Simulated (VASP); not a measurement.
# CrPbO3 (Pm-3m) in VASP: a series of runs

CrPbO3 is run at these levels: LDA, PBEsol+D3(BJ); tasks: relaxation of cell and atoms.

Everything below comes from runs of VASP 6.6.1. Logs are shortened: lines on timing, memory, paths and dates and some standing lists are left out, and cuts for length are marked.

## 1. The cell of the first run

The structure is cubic, space group Pm-3m (No. 221). The conventional cell has a = 3.917 Å, b = 3.917 Å, c = 3.917 Å, α = 90.00°, β = 90.00°, γ = 90.00°. Within 2.6 Å of Cr (site symmetry m-3m) lie 6 O at 1.96 Å. Pb (site symmetry m-3m) has 12 O at 2.77 Å and 8 Cr at 3.39 Å within 3.7 Å. O (site symmetry 4/mmm) has 2 Cr at 1.96 Å within 2.6 Å.

## 2. Relaxation of cell and atoms, LDA, collinear spin, ferromagnetic start

The input, INCAR:

```
SYSTEM = CrPbO3
PREC = Accurate
ENCUT = 600
EDIFF = 1E-7
ISMEAR = -1
SIGMA = 0.1
LREAL = .False.
LASPH = .True.
NELM = 200
ALGO = Normal
ISIF = 3
LWAVE = .False.
LCHARG = .False.
ISPIN = 2
MAGMOM = 3.9 0 0 0 0
LORBIT = 11
LMAXMIX = 4
GGA = CA
IBRION = 2
NSW = 80
EDIFFG = -0.02
GGA_COMPAT = .False.
NELMIN = 4
```

The input, KPOINTS:

```
regular mesh
0
Gamma
  6 6 6
  0 0 0
```

The input, POSCAR:

```
CrPbO3
1.0
    3.9170600000      0.0000000000      0.0000000000
    0.0000000000      3.9170600000      0.0000000000
    0.0000000000      0.0000000000      3.9170600000
Cr Pb O
1 1 3
Direct
    0.0000000000      0.0000000000      0.0000000000
    0.5000000000      0.5000000000      0.5000000000
    0.0000000000      0.0000000000      0.5000000000
    0.0000000000      0.5000000000      0.0000000000
    0.5000000000      0.0000000000      0.0000000000
```

Potentials or basis: VASP PAW LDA potentials, release 64 (Cr_pv, Pb_d, O).

Started as:

```console
> cat potpaw_LDA.64/Cr_pv/POTCAR potpaw_LDA.64/Pb_d/POTCAR potpaw_LDA.64/O/POTCAR > POTCAR
> mpirun -np 1 vasp_std > vasp.out
```

OUTCAR:

```text
SYSTEM = CrPbO3
   PREC = Accurate
   ENCUT = 600
   EDIFF = 1E-7
   ISMEAR = -1
   LREAL = .False.
   LASPH = .True.
   NELM = 200
   ISIF = 3
   ISPIN = 2
   LORBIT = 11
   GGA = CA
   IBRION = 2
   NSW = 80
   EDIFFG = -0.02
   NELMIN = 4

 ion  position               nearest neighbor table
   1  0.000  0.000  0.000-   3 1.96   4 1.96   5 1.96   3 1.96   4 1.96   5 1.96   2 3.39   2 3.39
                             2 3.39   2 3.39   2 3.39   2 3.39   2 3.39   2 3.39
   2  0.500  0.500  0.500-   3 2.77   4 2.77   5 2.77   4 2.77   5 2.77   3 2.77   5 2.77   5 2.77
                             3 2.77   4 2.77   4 2.77   3 2.77   1 3.39   1 3.39   1 3.39   1 3.39
   3  0.000  0.000  0.500-   1 1.96   1 1.96   2 2.77   2 2.77   2 2.77   2 2.77
   4  0.000  0.500  0.000-   1 1.96   1 1.96   2 2.77   2 2.77   2 2.77   2 2.77
   5  0.500  0.000  0.000-   1 1.96   1 1.96   2 2.77   2 2.77   2 2.77   2 2.77

  LATTYP: Found a simple cubic cell.
 ALAT       =     3.9170600000

  Lattice vectors:

 A1 = (   3.9170600000,   0.0000000000,   0.0000000000)
 A2 = (   0.0000000000,   3.9170600000,   0.0000000000)
 A3 = (   0.0000000000,   0.0000000000,   3.9170600000)

Analysis of symmetry for initial positions (statically):
=====================================================================
 Subroutine PRICEL returns:
 Original cell was already a primitive cell.

 Routine SETGRP: Setting up the symmetry group for a
 simple cubic supercell.

 Subroutine GETGRP returns: Found 48 space group operations
 (whereof 48 operations were pure point group operations)
 out of a pool of 48 trial point group operations.

The static configuration has the point symmetry O_h .

Analysis of symmetry for dynamics (positions and initial velocities):
=====================================================================
 Subroutine PRICEL returns:
 Original cell was already a primitive cell.

 Routine SETGRP: Setting up the symmetry group for a
 simple cubic supercell.

 Subroutine GETGRP returns: Found 48 space group operations
 (whereof 48 operations were pure point group operations)
 out of a pool of 48 trial point group operations.

The dynamic configuration has the point symmetry O_h .

Analysis of structural, dynamic, and magnetic symmetry:
=====================================================================
 Subroutine PRICEL returns:
 Original cell was already a primitive cell.

 Routine SETGRP: Setting up the symmetry group for a
 simple cubic supercell.

 Subroutine GETGRP returns: Found 48 space group operations
 (whereof 48 operations were pure point group operations)
[... 123 lines left out ...]
     AMIX_MAG =   1.60;   BMIX_MAG =  1.00
  volume/ion in A,a.u.               =      12.02        81.12
  Fermi-wavevector in a.u.,A,eV,Ry     =   1.475476  2.788245 29.620286  2.177030
  Thomas-Fermi vector in A             =   2.590121
   LORBIT       =     11    0 simple, 1 ext, 2 COOP (PROOUT), +10 PAW based schemes
   GGA     = CA    functional components
   LHFCALC =     F    Hartree Fock is set to
   AEXX    =    0.0000 exact exchange contribution
   IVDW    =     0    specifies the selected vdW correction
   LEPSILON=     F    determine dielectric tensor
   LRPA    =     F    only Hartree local field effects (RPA)
 conjugate gradient relaxation of ions
 spin polarized calculation
  energy-cutoff  :      600.00
  volume of cell :       60.10
 maximum number of plane-waves:      2028
 NGX is ok and might be reduce to    32
   NGX = 15   NGY = 15   NGZ = 15

--------------------------------------- Ionic step        1  -------------------------------------------

 number of electron      43.9999982 magnetization       1.9312030

 Free energy of the ion-electron system (eV)
  ---------------------------------------------------
  ext. energy  EPLUGINS =         0.00000000
  ---------------------------------------------------
  free energy    TOTEN  =       -39.61440482 eV

  energy without entropy =      -39.51111663  energy(sigma->0) =      -39.56276073

------------------------ aborting loop because EDIFF is reached ----------------------------------------

  FORCE on cell =-STRESS in cart. coord.  units (eV):
  Direction    XX          YY          ZZ          XY          YZ          ZX
  --------------------------------------------------------------------------------------
  -------------------------------------------------------------------------------------
  Total       -6.4006451     -6.4006451     -6.4006451     -0.0000000      0.0000000     -0.0000000
  in kB     -170.6293196   -170.6293196   -170.6293196     -0.0000000      0.0000000     -0.0000000
  external PRESSURE =    -170.6293196 kB  Pullay stress =       0.0000000 kB
[... 104 lines left out ...]
--------------------------------------- Ionic step        4  -------------------------------------------

 number of electron      44.0000022 magnetization       0.6434075

 Free energy of the ion-electron system (eV)
  ---------------------------------------------------
  ext. energy  EPLUGINS =         0.00000000
  ---------------------------------------------------
  free energy    TOTEN  =       -39.95042716 eV

  energy without entropy =      -39.84428551  energy(sigma->0) =      -39.89735633

 E-fermi :   8.5673     XC(G=0): -12.8177

 val. band max:        8.5586868524   @ k =   0.3333   0.3333   0.1667
 cond. band min:       8.5730180501   @ k =   0.5000   0.3333   0.3333
 fundamental gap:      0.0143311977
 Fermi energy:         8.5673255732

 spin component 1

 k-point     1 :       0.0000    0.0000    0.0000
  band No.  band energies     occupation
      1     -35.7775      1.00000
      2     -35.7775      1.00000
      3     -35.7775      1.00000
      4     -11.6120      1.00000
      5      -9.8832      1.00000
      6      -9.8832      1.00000
[... 609 lines left out ...]
     27      13.4173      0.00000
     28      14.7838      0.00000
 Fermi energy:         8.5673255732

 spin component 2

 k-point     1 :       0.0000    0.0000    0.0000
  band No.  band energies     occupation
      1     -35.1996      1.00000
      2     -35.1996      1.00000
      3     -35.1996      1.00000
      4     -11.5819      1.00000
      5      -9.8558      1.00000
      6      -9.8558      1.00000
[... 641 lines left out ...]
  FREE ENERGIE OF THE ION-ELECTRON SYSTEM (eV)
  ---------------------------------------------------
  free  energy   TOTEN  =       -39.9504271591 eV

  energy  without entropy=      -39.8442855066  energy(sigma->0) =      -39.89735633

 reached required accuracy - stopping structural energy minimisation

 total charge

# of ion       s       p       d       tot
------------------------------------------
    1        0.353   6.487   4.174  11.015
    2        1.531   0.400   9.878  11.809
    3        1.559   3.434   0.000   4.993
    4        1.559   3.434   0.000   4.993
    5        1.559   3.434   0.000   4.993
--------------------------------------------------
tot          6.562  17.190  14.052  37.804

 magnetization (x)

# of ion       s       p       d       tot
------------------------------------------
    1        0.003   0.002   0.578   0.583
    2       -0.005   0.006  -0.000   0.000
    3       -0.000   0.008   0.000   0.008
    4       -0.000   0.008   0.000   0.008
    5       -0.000   0.008   0.000   0.008
--------------------------------------------------
tot         -0.003   0.033   0.578   0.608
```

OSZICAR:

```text
N       E                     dE             d eps       ncg     rms          rms(c)
DAV:   1     0.570949381116E+03    0.57095E+03   -0.24931E+04  2240   0.206E+03
[... 58 lines left out ...]
DAV:   4    -0.399505359735E+02    0.16473E-02   -0.10804E-02  2736   0.124E+00    0.781E-02
DAV:   5    -0.399504829303E+02    0.53043E-04   -0.15424E-03  3176   0.322E-01    0.645E-02
DAV:   6    -0.399504257943E+02    0.57136E-04   -0.35105E-04  2524   0.133E-01    0.187E-02
DAV:   7    -0.399504258910E+02   -0.96646E-07   -0.28361E-05  2672   0.454E-02    0.106E-02
DAV:   8    -0.399504269557E+02   -0.10648E-05   -0.23628E-06  2908   0.123E-02    0.620E-03
DAV:   9    -0.399504272368E+02   -0.28104E-06   -0.93451E-07  2524   0.689E-03    0.603E-03
DAV:  10    -0.399504271591E+02    0.77661E-07   -0.58111E-07  2140   0.699E-03
   4 F= -.39950427E+02 E0= -.39897356E+02  d E =-.336022E+00  mag=     0.6428
```

Wall time 6.9 min (1 thread of Oxide Virtual Turin-like, shared host); peak memory 0.18 GiB.

What came out:

| Property | Result |
| --- | --- |
| Free energy | -39.9504 eV |
| Relaxed volume | 10.74 Å³/atom |
| Relaxed cell | a = 3.773 Å, b = 3.773 Å, c = 3.773 Å, α = 90.00°, β = 90.00°, γ = 90.00° |
| Space group after relaxing (to 0.1 Å) | Pm-3m (No. 221) |
| Energy gained by relaxing | 67.2 meV/atom |
| Ionic steps | 4 |
| Pressure after relaxing | -0.2 GPa |
| Net moment | 0.64 μB per cell |
| Site moments | Cr +0.58; Pb +0.00; O +0.01 μB |
| Valence electrons inside the program's atomic spheres | Cr 11.02; Pb 11.81; O 4.99 |

The path:
| step | energy change (eV) | largest force (eV/Å) | pressure (GPa) | volume (Å³) |
| --- | --- | --- | --- | --- |
| 1 | 0.0000 | 0.0000 | -17.06 | 60.10 |
| 2 | -0.0968 | 0.0000 | 20.69 | 49.64 |
| 3 | -0.3337 | 0.0000 | -1.74 | 54.07 |
| 4 | -0.3360 | 0.0000 | -0.21 | 53.69 |

Final structure:
```
Cr Pb O
1.0
     3.77257    0.00000    0.00000
     0.00000    3.77257    0.00000
     0.00000    0.00000    3.77257
Cr Pb O
1 1 3
Direct
  0.00000 0.00000 0.00000
  0.50000 0.50000 0.50000
  0.00000 0.00000 0.50000
  0.00000 0.50000 0.00000
  0.50000 0.00000 0.00000
```

Caveat: spin-orbit coupling is left out, which moves the levels of the heavy elements; a cell with one magnetic atom can't hold antiferromagnetic order, which such compounds often take; semilocal functionals often make such compounds metallic where correlation or magnetic order opens a gap, which also shifts bond lengths.

## 3. Relaxation of cell and atoms, PBEsol+D3(BJ), collinear spin, ferromagnetic start

INCAR: that of step 2 with these lines changed.

```diff
@@ -17,3 +17,4 @@
 LMAXMIX = 4
-GGA = CA
+GGA = PS
+IVDW = 12
 IBRION = 2
```

KPOINTS is that of step 2.

POSCAR is that of step 2.

Potentials or basis: VASP PAW PBE potentials, release 64 (Cr_pv, Pb_d, O).

Started as:

```console
> cat potpaw_PBE.64/Cr_pv/POTCAR potpaw_PBE.64/Pb_d/POTCAR potpaw_PBE.64/O/POTCAR > POTCAR
> mpirun -np 1 vasp_std > vasp.out
```

OUTCAR:

```text
SYSTEM = CrPbO3
   PREC = Accurate
   ENCUT = 600
   EDIFF = 1E-7
   ISMEAR = -1
   LREAL = .False.
   LASPH = .True.
   NELM = 200
   ISIF = 3
   ISPIN = 2
   LORBIT = 11
   GGA = PS
   IVDW = 12
   IBRION = 2
   NSW = 80
   EDIFFG = -0.02
   NELMIN = 4
 IVDW          = 12

 ion  position               nearest neighbor table
   1  0.000  0.000  0.000-   3 1.96   4 1.96   5 1.96   3 1.96   4 1.96   5 1.96   2 3.39   2 3.39
                             2 3.39   2 3.39   2 3.39   2 3.39   2 3.39   2 3.39
   2  0.500  0.500  0.500-   3 2.77   4 2.77   5 2.77   4 2.77   5 2.77   3 2.77   5 2.77   5 2.77
                             3 2.77   4 2.77   4 2.77   3 2.77   1 3.39   1 3.39   1 3.39   1 3.39
   3  0.000  0.000  0.500-   1 1.96   1 1.96   2 2.77   2 2.77   2 2.77   2 2.77
   4  0.000  0.500  0.000-   1 1.96   1 1.96   2 2.77   2 2.77   2 2.77   2 2.77
   5  0.500  0.000  0.000-   1 1.96   1 1.96   2 2.77   2 2.77   2 2.77   2 2.77

  LATTYP: Found a simple cubic cell.
 ALAT       =     3.9170600000

  Lattice vectors:

 A1 = (   3.9170600000,   0.0000000000,   0.0000000000)
 A2 = (   0.0000000000,   3.9170600000,   0.0000000000)
 A3 = (   0.0000000000,   0.0000000000,   3.9170600000)

Analysis of symmetry for initial positions (statically):
=====================================================================
 Subroutine PRICEL returns:
 Original cell was already a primitive cell.

[... 269 lines left out ...]
--------------------------------------- Ionic step        3  -------------------------------------------

 number of electron      44.0000014 magnetization       1.9709372

 Free energy of the ion-electron system (eV)
  ---------------------------------------------------
  ext. energy  EPLUGINS =         0.00000000
  ---------------------------------------------------
  free energy    TOTEN  =       -37.77207836 eV

  energy without entropy =      -37.68722772  energy(sigma->0) =      -37.72965304

 E-fermi :   7.9524     XC(G=0): -12.4384

 val. band max:        7.9522854195   @ k =   0.5000   0.5000   0.5000
 cond. band min:       7.9560131457   @ k =   0.5000   0.1667   0.1667
 fundamental gap:      0.0037277262
 Fermi energy:         7.9523871627

 spin component 1

 k-point     1 :       0.0000    0.0000    0.0000
  band No.  band energies     occupation
      1     -36.9507      1.00000
      2     -36.9507      1.00000
      3     -36.9507      1.00000
      4     -11.8228      1.00000
      5     -10.1691      1.00000
      6     -10.1691      1.00000
[... 609 lines left out ...]
     27      12.7558      0.00000
     28      14.4509      0.00000
 Fermi energy:         7.9523871627

 spin component 2

 k-point     1 :       0.0000    0.0000    0.0000
  band No.  band energies     occupation
      1     -34.9449      1.00000
      2     -34.9449      1.00000
      3     -34.9449      1.00000
      4     -11.7735      1.00000
      5     -10.1393      1.00000
      6     -10.1393      1.00000
[... 645 lines left out ...]
  FREE ENERGIE OF THE ION-ELECTRON SYSTEM (eV)
  ---------------------------------------------------
  free  energy   TOTEN  =       -38.9052200646 eV

  energy  without entropy=      -38.8203694187  energy(sigma->0) =      -38.86279474

 reached required accuracy - stopping structural energy minimisation

 total charge

# of ion       s       p       d       tot
------------------------------------------
    1        0.349   6.467   4.086  10.902
    2        1.512   0.392   9.875  11.780
    3        1.564   3.431   0.000   4.995
    4        1.564   3.431   0.000   4.995
    5        1.564   3.431   0.000   4.995
--------------------------------------------------
tot          6.553  17.152  13.961  37.667

 magnetization (x)

# of ion       s       p       d       tot
------------------------------------------
    1        0.006   0.012   1.874   1.892
    2       -0.023   0.014  -0.000  -0.009
    3       -0.001  -0.006   0.000  -0.007
    4       -0.001  -0.006   0.000  -0.007
    5       -0.001  -0.006   0.000  -0.007
--------------------------------------------------
tot         -0.020   0.008   1.874   1.862
```

It took 7.9 min on 1 thread of Oxide Virtual Turin-like, shared host; peak memory 0.23 GiB.

What came out:

- Free energy: -38.9052 eV
- Relaxed volume: 11.03 Å³/atom
- Relaxed cell: a = 3.806 Å, b = 3.806 Å, c = 3.806 Å, α = 90.00°, β = 90.00°, γ = 90.00°
- Space group after relaxing (to 0.1 Å): Pm-3m (No. 221)
- Energy gained by relaxing: 49.0 meV/atom
- Ionic steps: 3
- Pressure after relaxing: -0.2 GPa
- Band gap on the k mesh: zero (filled and empty bands overlap)
- Net moment: 1.97 μB per cell
- Site moments: Cr +1.89; Pb -0.01; O -0.01 μB
- Valence electrons inside the program's atomic spheres: Cr 10.90; Pb 11.78; O 5.00
- Dispersion energy per atom: -0.227 eV

Step by step:
```
step  energy change (eV)  largest force (eV/Å)  pressure (GPa)  volume (Å³)
   1              0.0000                0.0000          -14.55        60.10
   2             -0.0356                0.0000           17.98        51.10
   3             -0.2452                0.0000           -0.15        55.15
```

Final structure:
```xyz
5
Lattice="3.8065 0.0000 0.0000 0.0000 3.8065 0.0000 0.0000 0.0000 3.8065" Properties=species:S:1:pos:R:3 pbc="T T T"
Cr    0.0000    0.0000    0.0000
Pb    1.9032    1.9032    1.9032
O     0.0000    0.0000    1.9032
O     0.0000    1.9032    0.0000
O     1.9032    0.0000    0.0000
```

Caveat: the PAW data sets were made with another functional, which shifts forces and pressure a little; spin-orbit coupling is left out, which moves the levels of the heavy elements; a cell with one magnetic atom can't hold antiferromagnetic order, which such compounds often take; semilocal functionals often make such compounds metallic where correlation or magnetic order opens a gap, which also shifts bond lengths.
